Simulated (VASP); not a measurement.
# glycol on the (1 0 0) face of ZrC, part 3 of 12

Aim: how strongly glycol binds to the (1 0 0) face of ZrC, and how it shifts the vacuum level. The molecule starts over a bridge site, upright. The start is a cell from a database of measured crystal structures.

VASP 6.6.1, plane waves and PAW; the level of theory is named at each step.

So far. Step 2 (Relaxing the slab): The run ended after 13 ionic steps, 0.553 eV below its first step, once the forces on the free atoms met EDIFFG = -0.03.

## Step 3: Potential and states of the slab

Level of this step: PBEsol; plane waves and PAW (Zr_sv, C) (VASP).

A static run writes the electrostatic potential without exchange and correlation (LVHAR), which is flat in the vacuum and gives the level to count from. The dipole correction cancels the field that unlike faces would set up across the vacuum.

Contents of INCAR:

```
SYSTEM = ZrC
PREC = Normal
ENCUT = 400
EDIFF = 1E-06
NELM = 120
ISMEAR = 1
SIGMA = 0.05
LREAL = Auto
ALGO = Fast
GGA = PS
NBANDS = 148
LASPH = .TRUE.
LORBIT = 11
LWAVE = .FALSE.
LCHARG = .TRUE.
IDIPOL = 3
LDIPOL = .TRUE.
DIPOL = 0.5 0.5 0.376
LVHAR = .TRUE.
LVACPOTAV = .TRUE.
LELF = .TRUE.
NEDOS = 1500
```

Contents of POSCAR:

```
ZrC
1.0
    6.6473977128      0.0000000000      0.0000000000
    0.0000000000      6.6473977128      0.0000000000
    0.0000000000      0.0000000000     26.3646200000
Zr C
12 12
Direct
    0.5000000000      0.5000000000      0.2905408800
    0.5000000000      0.0000000000      0.2905408800
    0.0000000000      0.5000000000      0.2905408800
    0.0000000000      0.0000000000      0.2905408800
    0.7500000000      0.7500000000      0.3762181545
    0.7500000000      0.2500000000      0.3762181545
    0.2500000000      0.7500000000      0.3762181545
    0.2500000000      0.2500000000      0.3762181545
    0.0000000000      0.0000000000      0.4611178666
    0.0000000000      0.5000000000      0.4611178666
    0.5000000000      0.0000000000      0.4611178666
    0.5000000000      0.5000000000      0.4611178666
    0.2500000000      0.2500000000      0.2905408800
    0.2500000000      0.7500000000      0.2905408800
    0.7500000000      0.2500000000      0.2905408800
    0.7500000000      0.7500000000      0.2905408800
    0.5000000000      0.5000000000      0.3759915841
    0.5000000000      0.0000000000      0.3759915841
    0.0000000000      0.5000000000      0.3759915841
    0.0000000000      0.0000000000      0.3759915841
    0.7500000000      0.7500000000      0.4628627605
    0.7500000000      0.2500000000      0.4628627605
    0.2500000000      0.7500000000      0.4628627605
    0.2500000000      0.2500000000      0.4628627605
```

Contents of KPOINTS:

```
Automatic mesh
0
Gamma
3 3 1
0 0 0
```

PAW data sets: Zr_sv and C (PBE family, release 64).

Started as:

```
> export OMP_NUM_THREADS=5
> mpirun -np 1 vasp_std
```

Log:

```text
[banner, memory and clock lines left out]
running    1 mpi-ranks, on    1 nodes
 distrk:  each k-point on    1 cores,    1 groups
 distr:  one band on    1 cores,    1 groups
 Offloading initialized ...    1 GPUs detected
 POSCAR found type information on POSCAR ZrC
 POSCAR found :  2 types and      24 ions
 [... a notice as in an earlier step ...]

 LDA part: xc-table for (Slater+PW92), standard interpolation
 POSCAR, INCAR and KPOINTS ok, starting setup
 FFT: planning ... GRIDC
 FFT: planning ... GRID_SOFT
 FFT: planning ... GRID
 WAVECAR not read
 entering main loop
       N       E                     dE             d eps       ncg     rms          rms(c)
DAV:   1     0.149625242903E+04    0.14963E+04   -0.82865E+04  1064   0.908E+02
DAV:   2    -0.965398527474E+02   -0.15928E+04   -0.15318E+04  1100   0.301E+02
DAV:   3    -0.261328884069E+03   -0.16479E+03   -0.16127E+03  1240   0.748E+01
DAV:   4    -0.282807077605E+03   -0.21478E+02   -0.21376E+02  1552   0.256E+01
DAV:   5    -0.285371818092E+03   -0.25647E+01   -0.25639E+01  1328   0.567E+00    0.714E+01
RMM:   6    -0.238146035028E+03    0.47226E+02   -0.14446E+02  1040   0.197E+01    0.287E+01
RMM:   7    -0.236922776502E+03    0.12233E+01   -0.18377E+01  1255   0.811E+00    0.132E+01
RMM:   8    -0.237080983254E+03   -0.15821E+00   -0.64222E+00  1425   0.410E+00    0.343E+00
RMM:   9    -0.236910433475E+03    0.17055E+00   -0.19766E+00  1493   0.217E+00    0.272E+00
RMM:  10    -0.236613407663E+03    0.29703E+00   -0.66052E-01  1558   0.124E+00    0.179E+00
RMM:  11    -0.236588097098E+03    0.25311E-01   -0.29067E-01  1523   0.980E-01    0.850E-01
RMM:  12    -0.236580969883E+03    0.71272E-02   -0.14021E-01  1562   0.662E-01    0.454E-01
RMM:  13    -0.236587054193E+03   -0.60843E-02   -0.65944E-02  1636   0.399E-01    0.194E-01
RMM:  14    -0.236592419398E+03   -0.53652E-02   -0.30567E-02  1632   0.295E-01    0.129E-01
RMM:  15    -0.236598853130E+03   -0.64337E-02   -0.16670E-02  1651   0.197E-01    0.135E-01
RMM:  16    -0.236602665714E+03   -0.38126E-02   -0.80260E-03  1660   0.147E-01    0.406E-02
RMM:  17    -0.236606301411E+03   -0.36357E-02   -0.49282E-03  1661   0.111E-01    0.502E-02
WARNING in EDDRMM: call to ZHEGV failed, returncode =   8  4     83
RMM:  18    -0.236608575170E+03   -0.22738E-02   -0.25951E-03  1662   0.810E-02    0.236E-02
RMM:  19    -0.236609899484E+03   -0.13243E-02   -0.13829E-03  1665   0.620E-02    0.243E-02
RMM:  20    -0.236610239462E+03   -0.33998E-03   -0.80199E-04  1602   0.448E-02    0.815E-03
RMM:  21    -0.236610457532E+03   -0.21807E-03   -0.47308E-04  1618   0.333E-02    0.116E-02
RMM:  22    -0.236610555904E+03   -0.98372E-04   -0.28888E-04  1572   0.253E-02    0.960E-03
RMM:  23    -0.236610548125E+03    0.77783E-05   -0.18183E-04  1526   0.196E-02    0.161E-02
RMM:  24    -0.236610919806E+03   -0.37168E-03   -0.14694E-04  1548   0.191E-02    0.481E-03
 num prob  num prob  num prob  num prob WARNING in EDDRMM: call to ZHEGV failed, returncode =   6  3     87
 num prob  num prob RMM:  25    -0.236610942148E+03   -0.22342E-04   -0.74713E-05  1400   0.126E-02    0.489E-03
 num prob  num prob RMM:  26    -0.236610954085E+03   -0.11937E-04   -0.45136E-05  1254   0.952E-03    0.394E-03
 num prob  num prob RMM:  27    -0.236610964724E+03   -0.10639E-04   -0.30101E-05  1266   0.785E-03    0.297E-03
RMM:  28    -0.236610969576E+03   -0.48521E-05   -0.19837E-05  1183   0.639E-03    0.167E-03
 num prob RMM:  29    -0.236610972023E+03   -0.24473E-05   -0.13132E-05  1099   0.532E-03    0.984E-04
 num prob RMM:  30    -0.236610973922E+03   -0.18987E-05   -0.10395E-05  1049   0.455E-03    0.747E-04
RMM:  31    -0.236610975208E+03   -0.12855E-05   -0.67461E-06   992   0.373E-03    0.653E-04
RMM:  32    -0.236610975736E+03   -0.52860E-06   -0.48783E-06   960   0.321E-03
|                                                                             |
|           W    W    AA    RRRRR   N    N  II  N    N   GGGG   !!!           |
|           W    W   A  A   R    R  NN   N  II  NN   N  G    G  !!!           |
|           W    W  A    A  R    R  N N  N  II  N N  N  G       !!!           |
|           W WW W  AAAAAA  RRRRR   N  N N  II  N  N N  G  GGG   !            |
|           WW  WW  A    A  R   R   N   NN  II  N   NN  G    G                |
|           W    W  A    A  R    R  N    N  II  N    N   GGGG   !!!           |
|                                                                             |
|     Did not find any points to average over, which means that no vacuum     |
|     field-free region was found. Please increase the size of  your cell     |
|     in the dimension of the dipole correction to obtain accurate            |
|     workfunction values.                                                    |
|                                                                             |

   1 F= -.23661098E+03 E0= -.23660978E+03  d E =-.359891E-02
```

Elapsed: 1.9 min, on 1 × NVIDIA H100 80GB HBM3, 81559 MiB with 1 MPI rank of AMD EPYC 7R13 (Zen 3), card shared with another run, shared host; peak memory 2 GiB.

OUTCAR, selected parts (step 3):

```text
 Subroutine GETGRP returns: Found  8 space group operations
 (whereof  8 operations were pure point group operations)

The static configuration has the point symmetry C_4v.

 Found      3 irreducible k-points:

   k-points           NKPTS =      3   k-points in BZ     NKDIM =      3   number of bands    NBANDS=    148

   NELECT =     192.0000    total number of electrons

 dipolmoment           0.000000      0.000000      0.037898 electrons x Angstroem

 E-fermi :  -0.1600

 k-point     1 :       0.0000    0.0000    0.0000
  band No.  band energies     occupation
    ...
     93      -0.4544      2.00000
     94      -0.1885      1.81329
     95      -0.1885      1.81329
     96      -0.1657      1.19352
     97      -0.1657      1.19352
     98       0.3578     -0.00000
     99       0.5879     -0.00000
    100       0.7728     -0.00000
    101       0.7728     -0.00000
    102       1.2220      0.00000
    ...

 k-point     2 :       0.3333    0.0000    0.0000
  band No.  band energies     occupation
    ...
     92      -1.2626      2.00000
     93      -1.1164      2.00000
     94      -1.1064      2.00000
     95      -1.0216      2.00000
     96      -0.6313      2.00000
     97      -0.0394     -0.00340
     98       0.6019     -0.00000
     99       0.9385      0.00000
    100       1.1456      0.00000
    101       1.2670      0.00000
    ...

  Total      -20.9608726    -20.9608726     -2.9352904      0.0000000      0.0000000      0.0000000
  in kB      -28.8267112    -28.8267112     -4.0367961      0.0000000      0.0000000      0.0000000
  external PRESSURE =     -20.5634062 kB  Pullay stress =       0.0000000 kB

 POSITION                                       TOTAL-FORCE (eV/Angst)
 -----------------------------------------------------------------------------------
      3.32370      3.32370      7.66000        -0.000000      0.000000      0.408016
      3.32370      0.00000      7.66000        -0.000000     -0.000000      0.408016
      0.00000      3.32370      7.66000         0.000000     -0.000000      0.408016
      0.00000      0.00000      7.66000        -0.000000      0.000000      0.408016
      4.98555      4.98555      9.91885         0.000000      0.000000     -0.020206
      4.98555      1.66185      9.91885         0.000000      0.000000     -0.020206
      1.66185      4.98555      9.91885         0.000000     -0.000000     -0.020206
      1.66185      1.66185      9.91885         0.000000      0.000000     -0.020206
      0.00000      0.00000     12.15720        -0.000000     -0.000000     -0.027474
      0.00000      3.32370     12.15720        -0.000000      0.000000     -0.027474
      3.32370      0.00000     12.15720         0.000000     -0.000000     -0.027474
      3.32370      3.32370     12.15720        -0.000000      0.000000     -0.027474
      1.66185      1.66185      7.66000         0.000000      0.000000     -0.355479
      1.66185      4.98555      7.66000         0.000000     -0.000000     -0.355479
      4.98555      1.66185      7.66000        -0.000000     -0.000000     -0.355479
      4.98555      4.98555      7.66000        -0.000000      0.000000     -0.355479
      3.32370      3.32370      9.91288        -0.000000     -0.000000     -0.005528
      3.32370      0.00000      9.91288        -0.000000     -0.000000     -0.005528
      0.00000      3.32370      9.91288        -0.000000      0.000000     -0.005528
      0.00000      0.00000      9.91288        -0.000000     -0.000000     -0.005528
      4.98555      4.98555     12.20320        -0.000000      0.000000      0.000672
      4.98555      1.66185     12.20320         0.000000     -0.000000      0.000672
      1.66185      4.98555     12.20320         0.000000     -0.000000      0.000672
      1.66185      1.66185     12.20320         0.000000     -0.000000      0.000672
 -----------------------------------------------------------------------------------
    total drift:                                0.000000      0.000000      0.041212

  FREE ENERGIE OF THE ION-ELECTRON SYSTEM (eV)
  ---------------------------------------------------
  free  energy   TOTEN  =      -236.6109757361 eV

  energy  without entropy=     -236.6073768223  energy(sigma->0) =     -236.60977610

 vacuum level on the upper side and lower side of the slab         3.644         3.489

[... 6 parts as in an earlier step ...]

[... 3 further parts left out ...]
```

Numbers from this step:

* electronic steps: 32
* Fermi energy: -0.16 eV
* DOS at the Fermi level: 10.04 states/eV/cell
* dipole moment: 0, 0, 0.03790 e·Å
* vacuum levels: 3.644, 3.489 eV
* work functions of the upper and lower face: 3.804, 3.649 eV

The density of states has structure finer than the step of the table below, so its rows give means over 0.5 eV, whole bins alone (the curve runs from -12.0 to 7.88 eV). Peaks (eV: height): total -2.35: 62.7, -2.10: 54.5, 3.81: 60.2, 5.47: 52.2; Zr s -9.42: 2.05, -3.93: 2.35, -3.43: 1.10, -3.10: 2.19; Zr p -9.42: 1.53, -8.50: 1.70, -2.35: 2.28, -2.10: 1.56; Zr d 3.81: 32.4, 3.97: 24.8, 5.30: 27.3, 5.47: 35.0; C s -9.33: 13.9, -9.08: 5.08, -8.92: 10.9, -8.50: 13.4.

Means over bins of 0.083 eV. The density of states by energy, zero at the Fermi level; means over each step; values in states/eV/cell:

```
energy (eV)   total    Zr s     Zr p     Zr d      C s      C p
      -11.5       0       0        0        0        0        0
      -11.0   0.229  0.0298  0.00285   3.7e-4   0.0813   3.6e-4
      -10.5    2.01   0.245   0.0499  0.00350    0.745  0.00771
      -10.0    2.75   0.218   0.0781    0.142     1.09  0.00777
       -9.5    17.0   0.656    0.553     1.46     6.99   0.0570
       -9.0    13.6   0.171    0.521     1.34     5.90   0.0444
       -8.5    9.90   0.189    0.528    0.507     4.37   0.0318
       -8.0    2.48  3.3e-5    0.167   0.0875     1.20  0.00397
       -7.5  0.0383       0  0.00326        0   0.0198        0
       -7.0       0       0        0        0        0        0
       -6.5       0       0        0        0        0        0
       -6.0       0       0        0        0        0        0
       -5.5       0       0        0        0        0        0
       -5.0   0.829  0.0847  0.00132    0.164   0.0105    0.154
       -4.5    2.37   0.236   0.0326    0.447   0.0150    0.453
       -4.0    13.1    1.11    0.196     2.60    0.170     2.59
       -3.5    5.97   0.429    0.196     1.16   0.0152     1.32
       -3.0    15.8   0.827    0.426     3.41    0.172     3.57
       -2.5    27.0   0.233    0.997     7.43   0.0723     6.77
       -2.0    32.6   0.101    0.896     9.50    0.113     7.85
       -1.5    24.1   0.115    0.695     6.07   0.0889     5.92
       -1.0    14.3  0.0645    0.444     3.23   0.0549     3.77
       -0.5    6.32       0    0.237     1.52  -4.0e-5     1.77
        0.0    5.31  0.0426    0.119     2.10        0    0.767
        0.5    1.72  0.0124   0.0373    0.569  0.00951    0.406
        1.0    9.50  0.0572   0.0755     4.75   0.0278    0.951
        1.5    6.13  0.0513   0.0711     2.44   0.0154    0.727
        2.0    12.8   0.158    0.129     5.80    0.101     1.07
        2.5    22.3   0.229    0.262     10.7   0.0794     1.59
        3.0    13.9   0.164   0.0911     7.55   0.0928     1.08
        3.5    11.8  0.0767   0.0797     5.62   0.0598     1.19
        4.0    30.7   0.318    0.161     17.2    0.255     2.13
        4.5    21.6   0.247    0.146     11.4    0.172     2.05
        5.0    25.6   0.304    0.172     15.7    0.118     2.44
        5.5    28.0   0.364    0.136     18.2    0.291     3.03
        6.0    6.74   0.123   0.0917     3.97    0.184    0.662
        6.5    6.05   0.178   0.0866     3.15    0.246    0.835
        7.0    4.30   0.175   0.0798     2.04    0.347    0.401
        7.5    1.33  0.0712   0.0556    0.274    0.150   0.0765
```

Zero at the Fermi level. Planar average of the electrostatic potential against height:

```
height (Å)  planar average of the electrostatic potential (eV)
         0                                                3.65
         1                                                3.65
         2                                                3.65
         3                                                3.65
         4                                                3.64
         5                                                3.58
         6                                                2.85
         7                                               -7.06
         8                                               -15.7
         9                                               -2.20
        10                                               -19.0
        11                                              -0.848
        12                                               -18.2
        13                                               -3.00
        14                                                3.29
        15                                                3.76
        16                                                3.80
        17                                                3.80
        18                                                3.80
        19                                                3.80
        20                                                3.80
        21                                                3.80
        22                                                3.80
        23                                                3.75
        24                                                3.65
        25                                                3.65
        26                                                3.65
```

Density of states in the PAW spheres, an atom over height of the layer and energy from the Fermi level.

Ten even steps from '0' (0.00 states/eV) to '9' (1.18 states/eV), each cell a mean:
```
000
101
101
202
323
535
657
796
131
232
110
131
010
000
000
000
000
000
000
000
000
000
```
Columns: height of the layer (Å) from 7.7 to 12.2; rows upwards: energy from the Fermi level (eV) from -7.9 to 0.5.

Force by atom:

```
atom  x (eV/Å)  y (eV/Å)  z (eV/Å)   size
 Zr1     0.000     0.000     0.408  0.408
 Zr2     0.000     0.000     0.408  0.408
 Zr3     0.000     0.000     0.408  0.408
 Zr4     0.000     0.000     0.408  0.408
 Zr5     0.000     0.000    -0.020  0.020
 Zr6     0.000     0.000    -0.020  0.020
 Zr7     0.000     0.000    -0.020  0.020
 Zr8     0.000     0.000    -0.020  0.020
 Zr9     0.000     0.000    -0.027  0.027
Zr10     0.000     0.000    -0.027  0.027
Zr11     0.000     0.000    -0.027  0.027
Zr12     0.000     0.000    -0.027  0.027
 C13     0.000     0.000    -0.355  0.355
 C14     0.000     0.000    -0.355  0.355
 C15     0.000     0.000    -0.355  0.355
 C16     0.000     0.000    -0.355  0.355
 C17     0.000     0.000    -0.006  0.006
 C18     0.000     0.000    -0.006  0.006
 C19     0.000     0.000    -0.006  0.006
 C20     0.000     0.000    -0.006  0.006
 C21     0.000     0.000     0.001  0.001
 C22     0.000     0.000     0.001  0.001
 C23     0.000     0.000     0.001  0.001
 C24     0.000     0.000     0.001  0.001
```

Electrostatic potential energy in the ca plane at fractional y = 0.000, with atoms of Zr and C within 0.2 Å of it. With pseudopotentials it is smooth inside the atoms' cores, unlike the true potential.

Values in eV, 10 rows by 16 columns, each cell a mean:
```
  3   3   3   3  -2 -44 -41 -10 -22 -18 -54 -16   2   3   4   4
  3   3   3   3   1  -9  -7   1   0  -1 -12  -1   3   4   4   4
  3   3   3   3   3   0   1   2   1   2   0   2   3   4   4   4
  3   3   3   3   0 -18 -16   0  -3  -5 -25  -5   3   3   4   4
  3   3   3   3  -3 -50 -47 -16 -26 -22 -59 -20   2   3   4   4
  3   3   3   3  -2 -44 -41 -10 -22 -18 -54 -16   2   3   4   4
  3   3   3   3   1  -9  -7   1   0  -1 -12  -1   3   4   4   4
  3   3   3   3   3   0   1   2   1   2   0   2   3   4   4   4
  3   3   3   3   0 -18 -16   0  -3  -5 -25  -5   3   3   4   4
  3   3   3   3  -3 -50 -47 -16 -26 -22 -59 -20   2   3   4   4
```
Columns run along c (16.0 Å, from fractional 0.07 to 0.68 of the cell; values clipped at the 3rd and 97th percentile), rows up along a (6.6 Å). Atoms in or near the plane, at fractional coordinates: Zr at (0.29, 0.50), Zr at (0.29, 0.00), Zr at (0.46, 0.00), Zr at (0.46, 0.50), C at (0.38, 0.50), C at (0.38, 0.00).

ELF in the ca plane at fractional y = 0.000, with atoms of Zr and C within 0.2 Å of it. It is the smooth field of the valence electrons, not physical close to the nuclei.

Values, 10 rows by 16 columns, each cell a mean:
```
0.00 0.01 0.28 0.76 0.46 0.65 0.63 0.55 0.71 0.12 0.01 0.06 0.01 0.00 0.00 0.00
0.01 0.05 0.10 0.24 0.19 0.54 0.47 0.17 0.21 0.09 0.03 0.01 0.01 0.00 0.00 0.00
0.02 0.09 0.19 0.18 0.19 0.24 0.24 0.18 0.19 0.17 0.05 0.05 0.00 0.00 0.00 0.00
0.01 0.03 0.11 0.39 0.24 0.66 0.57 0.25 0.33 0.07 0.02 0.00 0.03 0.00 0.00 0.00
0.00 0.01 0.36 0.77 0.52 0.55 0.60 0.61 0.75 0.15 0.01 0.01 0.00 0.00 0.00 0.00
0.00 0.01 0.28 0.76 0.46 0.65 0.63 0.55 0.71 0.12 0.01 0.06 0.01 0.00 0.00 0.00
0.01 0.05 0.10 0.24 0.19 0.54 0.47 0.17 0.21 0.09 0.03 0.01 0.01 0.00 0.00 0.00
0.02 0.09 0.19 0.18 0.19 0.24 0.24 0.18 0.19 0.17 0.05 0.05 0.00 0.00 0.00 0.00
0.01 0.03 0.11 0.39 0.24 0.66 0.57 0.25 0.33 0.07 0.02 0.00 0.03 0.00 0.00 0.00
0.00 0.01 0.36 0.77 0.52 0.55 0.60 0.61 0.75 0.15 0.01 0.01 0.00 0.00 0.00 0.00
```
Columns run along c (16.0 Å, from fractional 0.16 to 0.77 of the cell), rows up along a (6.6 Å). Atoms in or near the plane, at fractional coordinates: Zr at (0.29, 0.50), Zr at (0.29, 0.00), Zr at (0.46, 0.00), Zr at (0.46, 0.50), C at (0.38, 0.50), C at (0.38, 0.00).

(Continued in part 4 of 12.)

[Lines on the potential files, build, host, timing and source positions are cut from VASP's logs without a mark.]

[Logs are printed without paths, hosts, clocks, repeated set-up lines and the standing remarks that a program may print on its own settings, such as how far it seeks lower states.]

[Hosts, paths, dates, database ids (printed as entryN), source tags and the programs' standing remarks are cut or masked in the printed files.]

[Runs that stopped without an error message from VASP are left out.]

[In band tables of VASP the shares of atoms and orbitals are scaled to a sum of 1 inside the atoms' spheres.]

[VASP counts the dipole in electrons times Å, so a positive number points the physical dipole along −c.]
